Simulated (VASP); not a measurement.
# LaAgSb2: structure and properties in VASP, part 6 of 7

How well does r2SCAN reproduce what experiment finds for LaAgSb2? The cell is relaxed first, and properties follow on it. The start is a computed cell from the Materials Project.

VASP 6.6.1; r2SCAN; plane waves and PAW (La, Ag, Sb).

Still holding for the runs below: The k-mesh is coarse for a metal.

So far. Step 11 (Volume scan with r2SCAN (run 5)): The pressure falls from 0.01 to -1.30 GPa. Step 11 (Volume scan with r2SCAN (run 5)): The run ends at a pressure of -1.30 GPa, with forces up to 0.055 eV/Å.

### Step 12. Volume scan with r2SCAN (run 6)

INCAR reads:

```
SYSTEM = LaAgSb2
PREC = Accurate
ENCUT = 400
EDIFF = 1E-06
NELM = 100
ISMEAR = 0
SIGMA = 0.05
LREAL = .FALSE.
ALGO = Normal
METAGGA = R2SCAN
LASPH = .TRUE.
NBANDS = 40
LORBIT = 11
LWAVE = .FALSE.
LCHARG = .FALSE.
KPAR = 4
ISIF = 2
```

POSCAR reads:

```
LaAgSb2
1.0
    4.4698941318      0.0000000000      0.0000000000
    0.0000000000      4.4698941318      0.0000000000
    0.0000000000      0.0000000000     11.1885254618
La Ag Sb
2 2 4
Direct
    0.0000000000      0.5000000000      0.2623327903
    0.5000000000      0.0000000000      0.7376672097
    0.0000000000      0.0000000000      0.0000000000
    0.5000000000      0.5000000000      0.0000000000
    0.0000000000      0.5000000000      0.8325542166
    0.5000000000      0.0000000000      0.1674457834
    0.0000000000      0.0000000000      0.5000000000
    0.5000000000      0.5000000000      0.5000000000
```

KPOINTS reads:

```
Automatic mesh
0
Gamma
5 5 2
0 0 0
```

PAW data sets: La, Ag and Sb (PBE family, release 64).

Started as:

```
> mpirun -np 4 vasp_std
```

What it wrote:

```text
[... set-up lines as in an earlier step ...]
 entering main loop
       N       E                     dE             d eps       ncg     rms          rms(c)
DAV:   1     0.399356153912E+03    0.39936E+03   -0.20162E+04   960   0.154E+03
DAV:   2    -0.858031531163E+02   -0.48516E+03   -0.44985E+03  1176   0.330E+02
DAV:   3    -0.202638796131E+03   -0.11684E+03   -0.11239E+03  1312   0.166E+02
DAV:   4    -0.225585009581E+03   -0.22946E+02   -0.21489E+02  1880   0.698E+01
[...]
DAV:  15    -0.211702866034E+03   -0.11706E-05   -0.11389E-05  1520   0.264E-02    0.706E-03
DAV:  16    -0.211702863250E+03    0.27834E-05   -0.23455E-06   960   0.124E-02    0.193E-03
DAV:  17    -0.211702863210E+03    0.39903E-07   -0.17925E-06   848   0.101E-02
   1 F= -.21170286E+03 E0= -.21170003E+03  d E =-.567169E-02
```

Run time: 98 s. Hardware: 4 MPI ranks of Intel Xeon Platinum 8488C (Sapphire Rapids), shared host; peak memory 1.2 GiB; 6.1 min of CPU time.

OUTCAR, selected parts (step 12):

```text
  Total       -3.6237766     -3.6237766     -3.0483405      0.0000000      0.0000000     -0.0000000
  in kB      -25.9719567    -25.9719567    -21.8477504      0.0000000      0.0000000     -0.0000000
  external PRESSURE =     -24.5972213 kB  Pullay stress =       0.0000000 kB

 POSITION                                       TOTAL-FORCE (eV/Angst)
 -----------------------------------------------------------------------------------
      0.00000      2.23495      2.93512         0.000000     -0.000000      0.007089
      2.23495      0.00000      8.25341         0.000000     -0.000000     -0.007089
      0.00000      0.00000      0.00000         0.000000      0.000000      0.000000
      2.23495      2.23495      0.00000         0.000000     -0.000000      0.000000
      0.00000      2.23495      9.31505         0.000000      0.000000      0.105745
      2.23495      0.00000      1.87347        -0.000000     -0.000000     -0.105745
      0.00000      0.00000      5.59426         0.000000     -0.000000      0.000000
      2.23495      2.23495      5.59426         0.000000      0.000000      0.000000
 -----------------------------------------------------------------------------------
    total drift:                                0.000000      0.000000      0.000000

  FREE ENERGIE OF THE ION-ELECTRON SYSTEM (eV)
  ---------------------------------------------------
  free  energy   TOTEN  =      -211.7028632102 eV

  energy  without entropy=     -211.6971915156  energy(sigma->0) =     -211.70002736

[... 1 part as in an earlier step ...]

[... 2 further parts left out ...]
[key lines of the parts left out:]
E-fermi :   7.2997
```

The pressure falls from -1.30 to -2.46 GPa.

The run ends at a pressure of -2.46 GPa, with forces up to 0.11 eV/Å.

### Step 13. Volume scan with r2SCAN (run 7)

A prediction first. A parabola through the 6 pressures of evenly scaled cells so far, P = 0.00 -69.0 t +163 t² GPa with t = ln(V/V₁) and V₁ the volume at scale 1, gives -3.47 GPa at t = +0.0583.

INCAR is that of step 12.

Edit POSCAR of step 12 so:

```diff
@@ -2,5 +2,5 @@
 1.0
-    4.4698941318      0.0000000000      0.0000000000
-    0.0000000000      4.4698941318      0.0000000000
-    0.0000000000      0.0000000000     11.1885254618
+    4.4983655627      0.0000000000      0.0000000000
+    0.0000000000      4.4983655627      0.0000000000
+    0.0000000000      0.0000000000     11.2597918766
 La Ag Sb
```

KPOINTS is that of step 12.

Started as:

```
> mpirun -np 4 vasp_std
```

What it wrote:

```text
[... set-up lines as in an earlier step ...]
 entering main loop
       N       E                     dE             d eps       ncg     rms          rms(c)
DAV:   1     0.399468032704E+03    0.39947E+03   -0.20139E+04   960   0.155E+03
DAV:   2    -0.843342307909E+02   -0.48380E+03   -0.45121E+03  1168   0.331E+02
DAV:   3    -0.202811135402E+03   -0.11848E+03   -0.11340E+03  1384   0.166E+02
DAV:   4    -0.225755281411E+03   -0.22944E+02   -0.22122E+02  1840   0.695E+01
[...]
DAV:  28    -0.211623913019E+03    0.22474E-05   -0.24917E-07   752   0.664E-03    0.700E-02
DAV:  29    -0.211623925370E+03   -0.12351E-04   -0.76007E-07   816   0.683E-03    0.681E-02
DAV:  30    -0.211623924449E+03    0.92059E-06   -0.30454E-07   736   0.926E-03
   1 F= -.21162392E+03 E0= -.21162112E+03  d E =-.561186E-02
```

Run time: 2.6 min. Hardware: 4 MPI ranks; peak memory 1.2 GiB; 9.9 min of CPU time.

OUTCAR, selected parts (step 13):

```text
  Total       -5.3734902     -5.3734902     -4.5480566      0.0000000      0.0000000     -0.0000000
  in kB      -37.7856751    -37.7856751    -31.9813346      0.0000000      0.0000000     -0.0000000
  external PRESSURE =     -35.8508950 kB  Pullay stress =       0.0000000 kB

 POSITION                                       TOTAL-FORCE (eV/Angst)
 -----------------------------------------------------------------------------------
      0.00000      2.24918      2.95381         0.000000     -0.000000      0.002363
      2.24918      0.00000      8.30598        -0.000000     -0.000000     -0.002363
      0.00000      0.00000      0.00000         0.000000     -0.000000      0.000000
      2.24918      2.24918      0.00000         0.000000      0.000000      0.000000
      0.00000      2.24918      9.37439         0.000000      0.000000      0.149044
      2.24918      0.00000      1.88540         0.000000     -0.000000     -0.149044
      0.00000      0.00000      5.62990         0.000000     -0.000000      0.000000
      2.24918      2.24918      5.62990         0.000000      0.000000      0.000000
 -----------------------------------------------------------------------------------
    total drift:                                0.000000      0.000000      0.000000

  FREE ENERGIE OF THE ION-ELECTRON SYSTEM (eV)
  ---------------------------------------------------
  free  energy   TOTEN  =      -211.6239244490 eV

  energy  without entropy=     -211.6183125844  energy(sigma->0) =     -211.62111852

[... 1 part as in an earlier step ...]

[... 2 further parts left out ...]
[key lines of the parts left out:]
E-fermi :   7.0773
```

The pressure falls from -2.46 to -3.59 GPa. The parabola predicted -3.47 GPa, +0.12 GPa off.

### Step 14. The series together

Times are for 4 MPI ranks of Intel Xeon Platinum 8488C (Sapphire Rapids), shared host. Results by setting:

```
no.  volume scale  energy above the lowest point (meV/atom)  pressure (GPa)     time  memory (GiB)
  1          0.94                                     23.88           4.904     68 s           1.1
  2          0.96                                     10.34           3.085     68 s           1.1
  3          0.98                                      2.62           1.458     84 s           1.2
  4             1                                         0        0.007944     76 s           1.2
  5          1.02                                      1.95          -1.296     83 s           1.3
  6          1.04                                      8.02          -2.460     98 s           1.2
  7          1.06                                     17.88          -3.585  2.6 min           1.2
```

### Step 15. Fit for r2SCAN

This step: Birch-Murnaghan fit, r2SCAN; plane waves and PAW (VASP 6.6.1).

This step runs nothing: it gathers the runs above.

Numbers from this step:

```yaml
pressure_derivative_of_the_bulk_modulus: 4.421
r_m_s_error_of_the_fit: 2.17e-5 eV/atom
minimum_inside_the_sampled_range: yes
bulk_modulus: 68.26 GPa
equilibrium_volume_of_the_fit: 26.90 Å³/atom
```

Table of energy above the fitted minimum by volume:

```
volume (Å³/atom)  energy above the fitted minimum (eV/atom)
           25.26                                     0.0239
           25.79                                     0.0104
           26.33                                    0.00265
           26.87                                     3.2e-5
           27.41                                    0.00198
           27.94                                    0.00805
           28.48                                     0.0179
```

The fitted volume lies +0.11 % from the relaxed one. At a finite cutoff and mesh the minimum of the energy and the zero of the stress don't quite coincide, and the relaxation stops at a threshold. The atoms bear forces along the scan, since they were held; freeing them would lower the modulus.

(Continued in part 7 of 7.)

[Lines on the potential files, build, host, timing and source positions are cut from VASP's logs without a mark.]

[Logs are printed without paths, hosts, clocks, repeated set-up lines and the standing remarks that a program may print on its own settings, such as how far it seeks lower states.]

[Hosts, paths, dates, database ids (printed as entryN), source tags and the programs' standing remarks are cut or masked in the printed files.]

[A measured line is paired with the nearest computed mode of its activity, which favours agreement.]

[In band tables of VASP the shares of atoms and orbitals are scaled to a sum of 1 inside the atoms' spheres.]
